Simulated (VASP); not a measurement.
# HfTeSe (P3m1) in VASP: notebook, part 2 of 2

VASP 6.6.1. The steps go on from the part before.

## (3) Single point, PBEsol+D3(BJ)

This run uses another cell than the first one, of 27.91 Å³/atom, 1.029 times its volume.

Input file INCAR:

```
SYSTEM = HfTeSe
PREC = Accurate ; ENCUT = 500
EDIFF = 1E-6 ; ISMEAR = -1
SIGMA = 0.05 ; LREAL = .False.
LASPH = .True. ; NELM = 120
ALGO = Normal ; ISIF = 2
LWAVE = .False. ; LCHARG = .False.
GGA = PS ; IVDW = 12
NBANDS = 18 ; GGA_COMPAT = .False.
```

Input file KPOINTS:

```
Automatic mesh
0
Gamma
  5 5 3
  0 0 0
```

Input file POSCAR:

```
HfTeSe
1.0
    3.8136956769      0.0000000000      0.0000000000
   -1.9068527479      3.3027560340      0.0000000000
    0.0000000000      0.0000000000      6.6470266503
Hf Te Se
1 1 1
Direct
    0.0000000000      0.0000000000      0.9817700000
    0.6666666667      0.3333333333      0.2507200000
    0.3333333333      0.6666666667      0.7675200000
```

Potentials or basis: VASP PAW PBE potentials, release 64 (Hf_pv, Te, Se).

Launch:

```
$ cat potpaw_PBE.64/Hf_pv/POTCAR potpaw_PBE.64/Te/POTCAR potpaw_PBE.64/Se/POTCAR > POTCAR
$ mpirun -np 1 vasp_std > vasp.out
```

OUTCAR:

```text
SYSTEM = HfTeSe
   PREC = Accurate
   ENCUT = 500
   EDIFF = 1E-6
   ISMEAR = -1
   LREAL = .False.
   LASPH = .True.
   NELM = 120
   ISIF = 2
   GGA = PS
   IVDW = 12
 IVDW          = 12

 ion  position               nearest neighbor table
   1  0.000  0.000  0.982-   3 2.62   3 2.62   3 2.62   2 2.84   2 2.84   2 2.84
   2  0.667  0.333  0.251-   1 2.84   1 2.84   1 2.84
   3  0.333  0.667  0.768-   1 2.62   1 2.62   1 2.62

  LATTYP: Found a hexagonal cell.
 ALAT       =     3.8136956769
 C/A-ratio  =     1.7429357803

  Lattice vectors:

 A1 = (   3.8136956769,   0.0000000000,   0.0000000000)
 A2 = (  -1.9068527479,   3.3027560340,   0.0000000000)
 A3 = (   0.0000000000,   0.0000000000,   6.6470266503)

Analysis of symmetry for initial positions (statically):
=====================================================================
 Subroutine PRICEL returns:
 Original cell was already a primitive cell.

 Routine SETGRP: Setting up the symmetry group for a
 hexagonal supercell.

 Subroutine GETGRP returns: Found  6 space group operations
 (whereof  6 operations were pure point group operations)
 out of a pool of 24 trial point group operations.

The static configuration has the point symmetry C_3v.

Analysis of symmetry for dynamics (positions and initial velocities):
=====================================================================
 Subroutine PRICEL returns:
 Original cell was already a primitive cell.

 Routine SETGRP: Setting up the symmetry group for a
 hexagonal supercell.

 Subroutine GETGRP returns: Found  6 space group operations
 (whereof  6 operations were pure point group operations)
 out of a pool of 24 trial point group operations.

The dynamic configuration has the point symmetry C_3v.

 Subroutine INISYM returns: Found  6 space group operations
 (whereof  6 operations are pure point group operations),
 and found     1 'primitive' translations

----------------------------------------------------------------------------------------

                                     Primitive cell

  volume of cell :      83.7240

  direct lattice vectors                    reciprocal lattice vectors
     3.813695677  0.000000000  0.000000000     0.262212847  0.151389107  0.000000000
    -1.906852748  3.302756034  0.000000000     0.000000000  0.302777435  0.000000000
     0.000000000  0.000000000  6.647026650     0.000000000  0.000000000  0.150443206

  length of vectors
     3.813695677  3.813697002  6.647026650     0.302777540  0.302777435  0.150443206

  position of ions in fractional coordinates (direct lattice)
     0.000000000  0.000000000  0.981770000
     0.666666667  0.333333333  0.250720000
     0.333333333  0.666666667  0.767520000

  ion indices of the primitive-cell ions
   primitive index   ion index
                 1           1
                 2           2
                 3           3

----------------------------------------------------------------------------------------

 KPOINTS: Automatic mesh

Automatic generation of k-mesh.
 Grid dimensions read from file:
 generate k-points for:    5    5    3

 Generating k-lattice:

  Cartesian coordinates                     Fractional coordinates (reciprocal lattice)
     0.052442569  0.030277821  0.000000000     0.200000000  0.000000000  0.000000000
     0.000000000  0.060555487  0.000000000     0.000000000  0.200000000  0.000000000
     0.000000000  0.000000000  0.050147735     0.000000000  0.000000000  0.333333333

  Length of vectors
     0.060555508  0.060555487  0.050147735

  Shift w.r.t. Gamma in fractional coordinates (k-lattice)
     0.000000000  0.000000000  0.000000000

 Subroutine IBZKPT returns following result:
 ===========================================

 Found     12 irreducible k-points:

 Following reciprocal coordinates:
            Coordinates               Weight
  0.000000  0.000000  0.000000      1.000000
  0.200000  0.000000  0.000000      6.000000
  0.400000  0.000000  0.000000      6.000000
  0.200000  0.200000  0.000000      6.000000
  0.400000  0.200000  0.000000      6.000000
  0.000000  0.000000  0.333333      2.000000
  0.200000  0.000000  0.333333      6.000000
  0.000000  0.200000  0.333333      6.000000
  0.400000  0.000000  0.333333      6.000000
  0.000000  0.400000  0.333333      6.000000
  0.200000  0.200000  0.333333     12.000000
  0.400000  0.200000  0.333333     12.000000
   k-points           NKPTS =     12   k-points in BZ     NKDIM =     12   number of bands    NBANDS=     18
   number of dos      NEDOS =    301   number of ions     NIONS =      3
   total plane-waves  NPLWV =  37632
   dimension x,y,z NGX =    28 NGY =   28 NGZ =   48
   dimension x,y,z NGXF=    56 NGYF=   56 NGZF=   96
   ions per type =               1   1   1
   NGX,Y,Z   is equivalent  to a cutoff of  12.21, 12.21, 12.01 a.u.
   NGXF,Y,Z  is equivalent  to a cutoff of  24.41, 24.41, 24.01 a.u.
 SYSTEM =  HfTeSe
   PREC   = accura    normal or accurate (medium, high low for compatibility)
   ISTART =      0    job   : 0-new  1-cont  2-samecut
   ICHARG =      2    charge: 1-file 2-atom 10-const
   ISPIN  =      1    spin polarized calculation?
   LNONCOLLINEAR =      F non collinear calculations
   LSORBIT =      F    spin-orbit coupling
   LASPH  =      T    aspherical Exc in radial PAW
   ENCUT  =  500.0 eV  36.75 Ry    6.06 a.u.   6.95  6.95 12.12*2*pi/ulx,y,z
   NELM   =    120;   NELMIN=  2; NELMDL= -5     # of ELM steps
   EDIFF  = 0.1E-05   stopping-criterion for ELM
   LREAL  =      F    real-space projection
   EDIFFG = 0.1E-04   stopping-criterion for IOM
   NSW    =      0    number of steps for IOM
   IBRION =     -1    ionic relax: 0-MD 1-quasi-New 2-CG
   NFREE  =      0    steps in history (QN), initial steepest desc. (CG)
   ISIF   =      2    stress and relaxation
   ISYM   =      2    0-nonsym 1-usesym 2-fastsym
   POTIM  = 0.5000    time-step for ionic-motion
   TEBEG  =    0.0;   TEEND  =   0.0 temperature during run
   PSTRESS=    0.0 pullay stress
   NELECT =      22.0000    total number of electrons
   NUPDOWN=      -1.0000    fix difference up-down
   EMIN   =  10.00;   EMAX   =-10.00  energy-range for DOS
   EFERMI =   0.00;   METHOD = LEGACY
   ISMEAR =    -1;   SIGMA  =   0.05  broadening in eV -4-tet -1-fermi 0-gaus
   EFERMI_NEDOS =   21; number of points for ismear=-14 and -15
   IALGO  =     38    algorithm
   IMIX   =      4    mixing-type and parameters
     AMIX     =   0.40;   BMIX     =  1.00
     AMIX_MAG =   1.60;   BMIX_MAG =  1.00
  volume/ion in A,a.u.               =      27.91       188.33
  Fermi-wavevector in a.u.,A,eV,Ry     =   1.048574  1.981517 14.959706  1.099507
  Thomas-Fermi vector in A             =   2.183501
   LORBIT       =      0    0 simple, 1 ext, 2 COOP (PROOUT), +10 PAW based schemes
   GGA     = PS    functional components
   LHFCALC =     F    Hartree Fock is set to
   AEXX    =    0.0000 exact exchange contribution
   IVDW    =    12    specifies the selected vdW correction
   LEPSILON=     F    determine dielectric tensor
   LRPA    =     F    only Hartree local field effects (RPA)
 non-spin polarized calculation
  energy-cutoff  :      500.00
  volume of cell :       83.72
 maximum number of plane-waves:      2144
 NGX is ok and might be reduce to    28
   NGX = 13   NGY = 13   NGZ = 25

 number of electron      21.9999998 magnetization

 Free energy of the ion-electron system (eV)
  ---------------------------------------------------
  ext. energy  EPLUGINS =         0.00000000
  ---------------------------------------------------
  free energy    TOTEN  =       -20.97892693 eV

  energy without entropy =      -20.96568600  energy(sigma->0) =      -20.97230646

 E-fermi :   4.4804     XC(G=0):  -9.5818

 val. band max:        4.4491201445   @ k =   0.4000   0.0000   0.3333
 cond. band min:       4.5537723600   @ k =   0.0000   0.0000   0.3333
 fundamental gap:      0.1046522154
 Fermi energy:         4.4803861799

 k-point     1 :       0.0000    0.0000    0.0000
  band No.  band energies     occupation
      1     -27.0356      2.00000
      2     -26.9946      2.00000
      3     -26.9946      2.00000
      4      -9.3561      2.00000
      5      -7.0790      2.00000
      6      -1.0129      2.00000
[... 229 lines left out ...]
      5      -6.1489      2.00000
      6      -0.7809      2.00000
[... 10 lines left out ...]
     17      10.3097      0.00000
     18      10.7696      0.00000

------------------------ aborting loop because EDIFF is reached ----------------------------------------

 Edisp (eV)   -1.15905

 E8    (eV) :    -0.8035

  FORCE on cell =-STRESS in cart. coord.  units (eV):
  Direction    XX          YY          ZZ          XY          YZ          ZX
  --------------------------------------------------------------------------------------
  -------------------------------------------------------------------------------------
  Total      -0.70774    -0.70774     0.68261     0.00000     0.00000     0.00000
  in kB     -13.54361   -13.54360    13.06267     0.00002     0.00000     0.00000
  external pressure =       -4.67 kB  Pullay stress =        0.00 kB

 VOLUME and BASIS-vectors are now :
 -----------------------------------------------------------------------------
  energy-cutoff  :      500.00
  volume of cell :       83.72
      direct lattice vectors                 reciprocal lattice vectors
     3.813695677  0.000000000  0.000000000     0.262212847  0.151389107  0.000000000
    -1.906852748  3.302756034  0.000000000     0.000000000  0.302777435  0.000000000
     0.000000000  0.000000000  6.647026650     0.000000000  0.000000000  0.150443206

 POSITION                                       TOTAL-FORCE (eV/Angst)
 -----------------------------------------------------------------------------------
      0.00000      0.00000      6.52585         0.000000      0.000000     -0.244503
      1.90685      1.10092      1.66654         0.000000      0.000000      0.820508
     -0.00000      2.20184      5.10173        -0.000000     -0.000000     -0.576005
 -----------------------------------------------------------------------------------
    total drift:                               -0.000015      0.000004      0.000067

  FREE ENERGIE OF THE ION-ELECTRON SYSTEM (eV)
  ---------------------------------------------------
  free  energy   TOTEN  =       -22.1379783323 eV

  energy  without entropy=      -22.1247374036  energy(sigma->0) =      -22.13135787
```

stdout:

```text
POSCAR found type information on POSCAR HfTeSe
 POSCAR found :  3 types and       3 ions
 scaLAPACK will be used
 -----------------------------------------------------------------------------
|                                                                             |
|                                                                             |
|     You enforced a specific xc type in the INCAR file but a different       |
|     I HOPE YOU KNOW WHAT YOU ARE DOING!                                     |
|                                                                             |
 -----------------------------------------------------------------------------

 LDA part: xc-table for (Slater+PW92), standard interpolation
 POSCAR, INCAR and KPOINTS ok, starting setup
 FFT: planning ... GRIDC
 FFT: planning ... GRID_SOFT
 FFT: planning ... GRID
 WAVECAR not read
 entering main loop
```

Wall time 21 s (1 thread of Intel Xeon 6975P-C, shared host); peak memory 0.2 GiB.

Results:

| Property | Result |
| --- | --- |
| Free energy | -22.1380 eV |
| Pressure | -0.5 GPa |
| Largest force | 0.821 eV/Å |
| Band gap on the k mesh | zero (band 11 reaches 4.64 eV, above the bottom of band 12 at 4.45 eV) |
| Dispersion energy per atom | -0.386 eV |

Forces in eV/Å, atoms in the order of the input:
```
Hf   0.000  0.000 -0.245
Te   0.000  0.000  0.821
Se   0.000  0.000 -0.576
```

Caveat: the k points lie up to 0.38 Å⁻¹ apart; three body term missing; the PAW data sets were made with another functional, which shifts forces and pressure a little; spin-orbit coupling is left out, which moves the levels of the heavy elements.
